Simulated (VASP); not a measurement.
# MgB2 (P6/mmm) in VASP: further runs

The runs below take MgB2 through single point, relaxation of cell and atoms, with PBE+D4.

Everything below comes from runs of VASP 6.6.1. Logs are shortened: lines on timing, memory, paths and dates and some standing lists are left out, and cuts for length are marked.

## (1) Starting point

It takes space group P6/mmm (No. 191, hexagonal). Conventional cell: a = 3.057 Å, b = 3.057 Å, c = 3.461 Å, α = 90.00°, β = 90.00°, γ = 120.00°. Mg (site symmetry 6/mmm) is surrounded by 12 B at 2.47 Å. B (site symmetry -6m2) is surrounded by 3 B at 1.77 Å.

## (2) Single point, PBE+D4

File INCAR:

```
  PREC = Accurate
  ENCUT = 520
  EDIFF = 1E-7
  ISMEAR = -1
  SIGMA = 0.05
  LREAL = False
  LASPH = True
  NELM = 100
  ALGO = Normal
  ISIF = 2
  LWAVE = False
  LCHARG = False
  GGA = PE
  IVDW = 13
  NBANDS = 11
```

File KPOINTS:

```
Automatic mesh
0
Gamma
  12 12 9
```

File POSCAR:

```
MgB2
1.0
    3.0571178574      0.0000000000      0.0000000000
   -1.5285589287      2.6475417269      0.0000000000
    0.0000000000      0.0000000000      3.4609709753
Mg B
1 2
Direct
    0.0000000000      0.0000000000      0.0000000000
    0.3333333333      0.6666666667      0.5000000000
    0.6666666667      0.3333333333      0.5000000000
```

Potentials or basis: VASP PAW PBE potentials, release 64 (Mg, B).

Run with:

```bash
$ cat potpaw_PBE.64/Mg/POTCAR potpaw_PBE.64/B/POTCAR > POTCAR
$ mpirun -np 1 vasp_std > vasp.out
```

OUTCAR:

```text
PREC = Accurate
   ENCUT = 520
   EDIFF = 1E-7
   ISMEAR = -1
   LREAL = False
   LASPH = True
   NELM = 100
   ISIF = 2
   GGA = PE
   IVDW = 13

 ion  position               nearest neighbor table
   1  0.000  0.000  0.000-   2 2.47   3 2.47   2 2.47   3 2.47   3 2.47   3 2.47   2 2.47   2 2.47
                             3 2.47   3 2.47   2 2.47   2 2.47
   2  0.333  0.667  0.500-   3 1.77   3 1.77   3 1.77   1 2.47   1 2.47   1 2.47   1 2.47   1 2.47
                             1 2.47
   3  0.667  0.333  0.500-   2 1.77   2 1.77   2 1.77   1 2.47   1 2.47   1 2.47   1 2.47   1 2.47
                             1 2.47

  LATTYP: Found a hexagonal cell.
 ALAT       =     3.0571178574
 C/A-ratio  =     1.1321025674

  Lattice vectors:

 A1 = (   3.0571178574,   0.0000000000,   0.0000000000)
 A2 = (  -1.5285589287,   2.6475417269,   0.0000000000)
 A3 = (   0.0000000000,   0.0000000000,   3.4609709753)

Analysis of symmetry for initial positions (statically):
=====================================================================
 Subroutine PRICEL returns:
 Original cell was already a primitive cell.

 Routine SETGRP: Setting up the symmetry group for a
 hexagonal supercell.

 Subroutine GETGRP returns: Found 24 space group operations
 (whereof 24 operations were pure point group operations)
 out of a pool of 24 trial point group operations.

The static configuration has the point symmetry D_6h.

Analysis of symmetry for dynamics (positions and initial velocities):
=====================================================================
 Subroutine PRICEL returns:
 Original cell was already a primitive cell.

 Routine SETGRP: Setting up the symmetry group for a
 hexagonal supercell.

 Subroutine GETGRP returns: Found 24 space group operations
 (whereof 24 operations were pure point group operations)
 out of a pool of 24 trial point group operations.

The dynamic configuration has the point symmetry D_6h.

 Subroutine INISYM returns: Found 24 space group operations
 (whereof 24 operations are pure point group operations),
 and found     1 'primitive' translations

----------------------------------------------------------------------------------------

                                     Primitive cell

  volume of cell :      28.0126

  direct lattice vectors                    reciprocal lattice vectors
     3.057117857  0.000000000  0.000000000     0.327105479  0.188854436  0.000000000
    -1.528558929  2.647541727  0.000000000     0.000000000  0.377708872  0.000000000
     0.000000000  0.000000000  3.460970975     0.000000000  0.000000000  0.288936257

  length of vectors
     3.057117857  3.057117857  3.460970975     0.377708872  0.377708872  0.288936257

  position of ions in fractional coordinates (direct lattice)
     0.000000000  0.000000000  0.000000000
     0.333333333  0.666666667  0.500000000
     0.666666667  0.333333333  0.500000000

  ion indices of the primitive-cell ions
   primitive index   ion index
                 1           1
                 2           2
                 3           3

----------------------------------------------------------------------------------------

 KPOINTS: Automatic mesh

Automatic generation of k-mesh.
 Grid dimensions read from file:
 generate k-points for:   12   12    9

 Generating k-lattice:

  Cartesian coordinates                     Fractional coordinates (reciprocal lattice)
     0.027258790  0.015737870  0.000000000     0.083333333 -0.000000000  0.000000000
     0.000000000  0.031475739  0.000000000     0.000000000  0.083333333  0.000000000
     0.000000000  0.000000000  0.032104029     0.000000000  0.000000000  0.111111111

  Length of vectors
     0.031475739  0.031475739  0.032104029

  Shift w.r.t. Gamma in fractional coordinates (k-lattice)
     0.000000000  0.000000000  0.000000000

 Subroutine IBZKPT returns following result:
 ===========================================

 Found     95 irreducible k-points:

 Following reciprocal coordinates:
            Coordinates               Weight
  0.000000  0.000000  0.000000      1.000000
  0.083333  0.000000  0.000000      6.000000
  0.166667 -0.000000  0.000000      6.000000
  0.250000 -0.000000  0.000000      6.000000
  0.333333 -0.000000  0.000000      6.000000
  0.416667 -0.000000  0.000000      6.000000
[... 16 lines left out ...]
  0.250000 -0.000000  0.111111     12.000000
  0.333333 -0.000000  0.111111     12.000000
 [... further k-points ...]
   k-points           NKPTS =     95   k-points in BZ     NKDIM =     95   number of bands    NBANDS=     11
   number of dos      NEDOS =    301   number of ions     NIONS =      3
   total plane-waves  NPLWV =  16128
   dimension x,y,z NGX =    24 NGY =   24 NGZ =   28
   dimension x,y,z NGXF=    48 NGYF=   48 NGZF=   56
   ions per type =               1   2
   NGX,Y,Z   is equivalent  to a cutoff of  13.05, 13.05, 13.45 a.u.
   NGXF,Y,Z  is equivalent  to a cutoff of  26.10, 26.10, 26.90 a.u.
 SYSTEM =  unknown system
   PREC   = accura    normal or accurate (medium, high low for compatibility)
   ISTART =      0    job   : 0-new  1-cont  2-samecut
   ICHARG =      2    charge: 1-file 2-atom 10-const
   ISPIN  =      1    spin polarized calculation?
   LNONCOLLINEAR =      F non collinear calculations
   LSORBIT =      F    spin-orbit coupling
   LASPH  =      T    aspherical Exc in radial PAW
   ENCUT  =  520.0 eV  38.22 Ry    6.18 a.u.   5.68  5.68  6.44*2*pi/ulx,y,z
   NELM   =    100;   NELMIN=  2; NELMDL= -5     # of ELM steps
   EDIFF  = 0.1E-06   stopping-criterion for ELM
   LREAL  =      F    real-space projection
   EDIFFG = 0.1E-05   stopping-criterion for IOM
   NSW    =      0    number of steps for IOM
   IBRION =     -1    ionic relax: 0-MD 1-quasi-New 2-CG
   NFREE  =      0    steps in history (QN), initial steepest desc. (CG)
   ISIF   =      2    stress and relaxation
   ISYM   =      2    0-nonsym 1-usesym 2-fastsym
   POTIM  = 0.5000    time-step for ionic-motion
   TEBEG  =    0.0;   TEEND  =   0.0 temperature during run
   PSTRESS=    0.0 pullay stress
   NELECT =       8.0000    total number of electrons
   NUPDOWN=      -1.0000    fix difference up-down
   EMIN   =  10.00;   EMAX   =-10.00  energy-range for DOS
   EFERMI =   0.00;   METHOD = LEGACY
   ISMEAR =    -1;   SIGMA  =   0.05  broadening in eV -4-tet -1-fermi 0-gaus
   EFERMI_NEDOS =   21; number of points for ismear=-14 and -15
   IALGO  =     38    algorithm
   IMIX   =      4    mixing-type and parameters
     AMIX     =   0.40;   BMIX     =  1.00
     AMIX_MAG =   1.60;   BMIX_MAG =  1.00
  volume/ion in A,a.u.               =       9.34        63.01
  Fermi-wavevector in a.u.,A,eV,Ry     =   1.078087  2.037289 15.813667  1.162272
  Thomas-Fermi vector in A             =   2.214016
   LORBIT       =      0    0 simple, 1 ext, 2 COOP (PROOUT), +10 PAW based schemes
   GGA     = PE    functional components
   LHFCALC =     F    Hartree Fock is set to
   AEXX    =    0.0000 exact exchange contribution
   IVDW    =    13    specifies the selected vdW correction
   LEPSILON=     F    determine dielectric tensor
   LRPA    =     F    only Hartree local field effects (RPA)
 non-spin polarized calculation
  energy-cutoff  :      520.00
  volume of cell :       28.01
 maximum number of plane-waves:       766
 NGX is ok and might be reduce to    24
   NGX = 11   NGY = 11   NGZ = 13

 number of electron       8.0000000 magnetization

 Free energy of the ion-electron system (eV)
  ---------------------------------------------------
  ext. energy  EPLUGINS =         0.00000000
  ---------------------------------------------------
  free energy    TOTEN  =       -15.31848084 eV

  energy without entropy =      -15.31448388  energy(sigma->0) =      -15.31648236

 E-fermi :   5.4712     XC(G=0): -11.0572

 val. band max:        5.4033043315   @ k =   0.0833   0.0000   0.2222
 cond. band min:       5.4811374177   @ k =   0.2500   0.2500   0.4444
 fundamental gap:      0.0778330862
 Fermi energy:         5.4712029934

 k-point     1 :       0.0000    0.0000    0.0000
  band No.  band energies     occupation
      1      -7.1175      2.00000
      2       2.5964      2.00000
      3       5.8427      0.00119
      4       5.8427      0.00119
      5       7.4072      0.00000
      6      11.8717      0.00000
      7      11.8717      0.00000
      8      13.8320      0.00000
      9      15.7000      0.00000
     10      18.4511      0.00000
     11      22.0312      0.00000

 k-point     2 :       0.0833    0.0000    0.0000
  band No.  band energies     occupation
      1      -6.9950      2.00000
      2       2.7153      2.00000
      3       5.2233      1.98605
      4       5.5521      0.33114
      5       7.5106      0.00000
      6      11.8079      0.00000
      7      12.4115      0.00000
      8      14.0952      0.00000
      9      15.2607      0.00000
     10      19.0525      0.00000
     11      21.4862      0.00000

 k-point     3 :       0.1667   -0.0000    0.0000
  band No.  band energies     occupation
      1      -6.6288      2.00000
      2       3.0692      2.00000
      3       3.7740      2.00000
      4       4.9136      1.99997
      5       7.8328      0.00000
      6      11.4555      0.00000
      7      13.7876      0.00000
      8      14.0897      0.00000
      9      14.7435      0.00000
     10      20.5134      0.00000
     11      20.5884      0.00000

 k-point     4 :       0.2500   -0.0000    0.0000
  band No.  band energies     occupation
      1      -6.0235      2.00000
      2       2.0459      2.00000
      3       3.6477      2.00000
      4       4.2467      2.00000
      5       8.3408      0.00000
      6      11.0025      0.00000
      7      12.5141      0.00000
      8      15.0284      0.00000
      9      15.6392      0.00000
     10      19.8456      0.00000
     11      20.1510      0.00000

 k-point     5 :       0.3333   -0.0000    0.0000
  band No.  band energies     occupation
      1      -5.1874      2.00000
      2       0.3110      2.00000
      3       3.7111      2.00000
      4       4.4199      2.00000
      5       8.9243      0.00000
      6      10.7201      0.00000
      7      10.8588      0.00000
      8      14.4858      0.00000
      9      17.6825      0.00000
     10      19.0730      0.00000
     11      20.3278      0.00000
[... 211 lines left out ...]
 k-point    21 :       0.0833    0.0000    0.1111
  band No.  band energies     occupation
      1      -6.8851      2.00000
      2       1.9007      2.00000
      3       5.2733      1.96253
      4       5.5946      0.15630
      5       8.5740      0.00000
      6      11.8625      0.00000
      7      12.4483      0.00000
      8      13.8782      0.00000
      9      15.3951      0.00000
     10      19.1389      0.00000
     11      20.5782      0.00000

 k-point    22 :       0.1667   -0.0000    0.1111
  band No.  band energies     occupation
      1      -6.5208      2.00000
      2       2.2624      2.00000
      3       3.8373      2.00000
      4       4.9531      1.99994
      5       8.8601      0.00000
      6      11.5407      0.00000
      7      13.3132      0.00000
      8      13.8283      0.00000
      9      15.4028      0.00000
     10      19.6514      0.00000
     11      19.7175      0.00000

 k-point    23 :       0.2500   -0.0000    0.1111
  band No.  band energies     occupation
      1      -5.9186      2.00000
      2       2.1056      2.00000
      3       2.8713      2.00000
      4       4.2835      2.00000
      5       9.2716      0.00000
      6      11.0844      0.00000
      7      11.9092      0.00000
      8      15.6824      0.00000
      9      15.7117      0.00000
     10      18.9814      0.00000
     11      19.0037      0.00000

 k-point    24 :       0.3333   -0.0000    0.1111
  band No.  band energies     occupation
      1      -5.0868      2.00000
      2       0.3856      2.00000
      3       3.6633      2.00000
      4       3.7461      2.00000
      5       9.3813      0.00000
      6      10.3226      0.00000
      7      11.2042      0.00000
      8      15.2768      0.00000
      9      17.6391      0.00000
     10      18.5668      0.00000
     11      18.5714      0.00000

 [... further k-points ...]

------------------------ aborting loop because EDIFF is reached ----------------------------------------

  DFT-D4 for vdW energy calculation

  Edisp (eV):   -0.67658

  FORCE on cell =-STRESS in cart. coord.  units (eV):
  Direction    XX          YY          ZZ          XY          YZ          ZX
  --------------------------------------------------------------------------------------
  -------------------------------------------------------------------------------------
  Total      -0.02965    -0.02965    -0.06485     0.00000    -0.00000     0.00000
  in kB      -1.69602    -1.69602    -3.70908     0.00000    -0.00000     0.00000
  external pressure =       -2.37 kB  Pullay stress =        0.00 kB

 VOLUME and BASIS-vectors are now :
 -----------------------------------------------------------------------------
  energy-cutoff  :      520.00
  volume of cell :       28.01
      direct lattice vectors                 reciprocal lattice vectors
     3.057117857  0.000000000  0.000000000     0.327105479  0.188854436  0.000000000
    -1.528558929  2.647541727  0.000000000     0.000000000  0.377708872  0.000000000
     0.000000000  0.000000000  3.460970975     0.000000000  0.000000000  0.288936257

 POSITION                                       TOTAL-FORCE (eV/Angst)
 -----------------------------------------------------------------------------------
      0.00000      0.00000      0.00000        -0.000000      0.000000      0.000000
     -0.00000      1.76503      1.73049        -0.000000      0.000000      0.000000
      1.52856      0.88251      1.73049         0.000000      0.000000      0.000000
 -----------------------------------------------------------------------------------
    total drift:                                0.000000     -0.000000      0.000000

  FREE ENERGIE OF THE ION-ELECTRON SYSTEM (eV)
  ---------------------------------------------------
  free  energy   TOTEN  =       -15.9950573188 eV

  energy  without entropy=      -15.9910603593  energy(sigma->0) =      -15.99305884
```

Run time: 16 s. Hardware: 1 thread of Intel Xeon Platinum 8488C (Sapphire Rapids), shared host; peak memory 0.16 GiB.

What came out:

```yaml
Free_energy: -15.9951 eV
Pressure: -0.2 GPa
Band_gap_on_the_k_mesh: none (metal or under the smearing width)
Dispersion_energy_per_atom: -0.226 eV
```

Stress tensor (GPa, compression positive):
```
-0.17  0.00  0.00
 0.00 -0.17  0.00
 0.00  0.00 -0.37
```

Caveat: pairwise dispersion overbinds metals, which lowers pressure and volume.

## (3) Relaxation of cell and atoms, PBE+D4

This run uses another cell than the first one, of 9.64 Å³/atom, 1.032 times its volume.

File INCAR:

```
SYSTEM = MgB2
  PREC = Accurate
  ENCUT = 600
  EDIFF = 1E-6
  ISMEAR = -1
  SIGMA = 0.05
  LREAL = .False.
  LASPH = .True.
  NELM = 60
  ALGO = Normal
  ISIF = 3
  LWAVE = .False.
  LCHARG = .False.
  GGA = PE
  IVDW = 13
  IBRION = 2
  NSW = 80
  EDIFFG = -0.01
```

File KPOINTS:

```
regular mesh
0
Gamma
  12 12 9
  0 0 0
```

File POSCAR:

```
MgB2
1.0
    3.0823000000      0.0000000000      0.0000000000
   -1.5411500000      2.6693501021      0.0000000000
    0.0000000000      0.0000000000      3.5146100000
Mg B
1 2
Direct
    0.0000000000      0.0000000000      0.0000000000
    0.3333333333      0.6666666667      0.5000000000
    0.6666666667      0.3333333333      0.5000000000
```

Potentials or basis: VASP PAW PBE potentials, release 64 (Mg, B).

Run with:

```bash
$ cat potpaw_PBE.64/Mg/POTCAR potpaw_PBE.64/B/POTCAR > POTCAR
$ mpirun -np 1 vasp_std > vasp.out
```

It took 53 s on 1 thread of Intel Xeon Platinum 8488C (Sapphire Rapids), shared host; peak memory 0.19 GiB.

Results (log left out):

- Free energy: -15.9975 eV
- Relaxed volume: 9.32 Å³/atom
- Relaxed cell: a = 3.056 Å, b = 3.056 Å, c = 3.457 Å, α = 90.00°, β = 90.00°, γ = 120.00°
- Space group after relaxing (to 0.05 Å): P6/mmm (No. 191)
- Energy gained by relaxing: 4.9 meV/atom
- Ionic steps: 5
- Pressure after relaxing: 0.0 GPa
- Band gap on the k mesh: none (metal or under the smearing width)
- Dispersion energy per atom: -0.226 eV

Step by step:
```tsv
step	energy change (eV)	largest force (eV/Å)	pressure (GPa)	volume (Å³)
1	0.0000	0.0000	-4.74	28.92
2	-0.0124	0.0000	1.63	27.74
3	-0.0137	0.0000	0.05	28.01
4	-0.0147	0.0000	0.02	27.97
5	-0.0147	0.0000	0.02	27.96
```

Final structure:
```cif
data_structure
_symmetry_space_group_name_H-M 'P 1'
_symmetry_Int_Tables_number 1
_cell_length_a 3.0561
_cell_length_b 3.0561
_cell_length_c 3.4566
_cell_angle_alpha 90.000
_cell_angle_beta 90.000
_cell_angle_gamma 120.000
_cell_volume 27.96
loop_
_atom_site_label
_atom_site_type_symbol
_atom_site_fract_x
_atom_site_fract_y
_atom_site_fract_z
_atom_site_occupancy
Mg1 Mg 0.00000 0.00000 0.00000 1
B1 B 0.33333 0.66667 0.50000 1
B2 B 0.66667 0.33333 0.50000 1
```

Levels at points of the mesh, in eV from the Fermi level:
```tsv
k point	band 2	band 3	band 4	band 5	band 6	band 7
(0.00, 0.00, 0.00)	-2.87	0.37	0.37	1.96	6.40	6.40
(0.50, 0.00, 0.00)	-7.96	-2.22	0.30	3.26	3.93	5.69
```

Caveat: pairwise dispersion overbinds metals, which lowers pressure and volume.
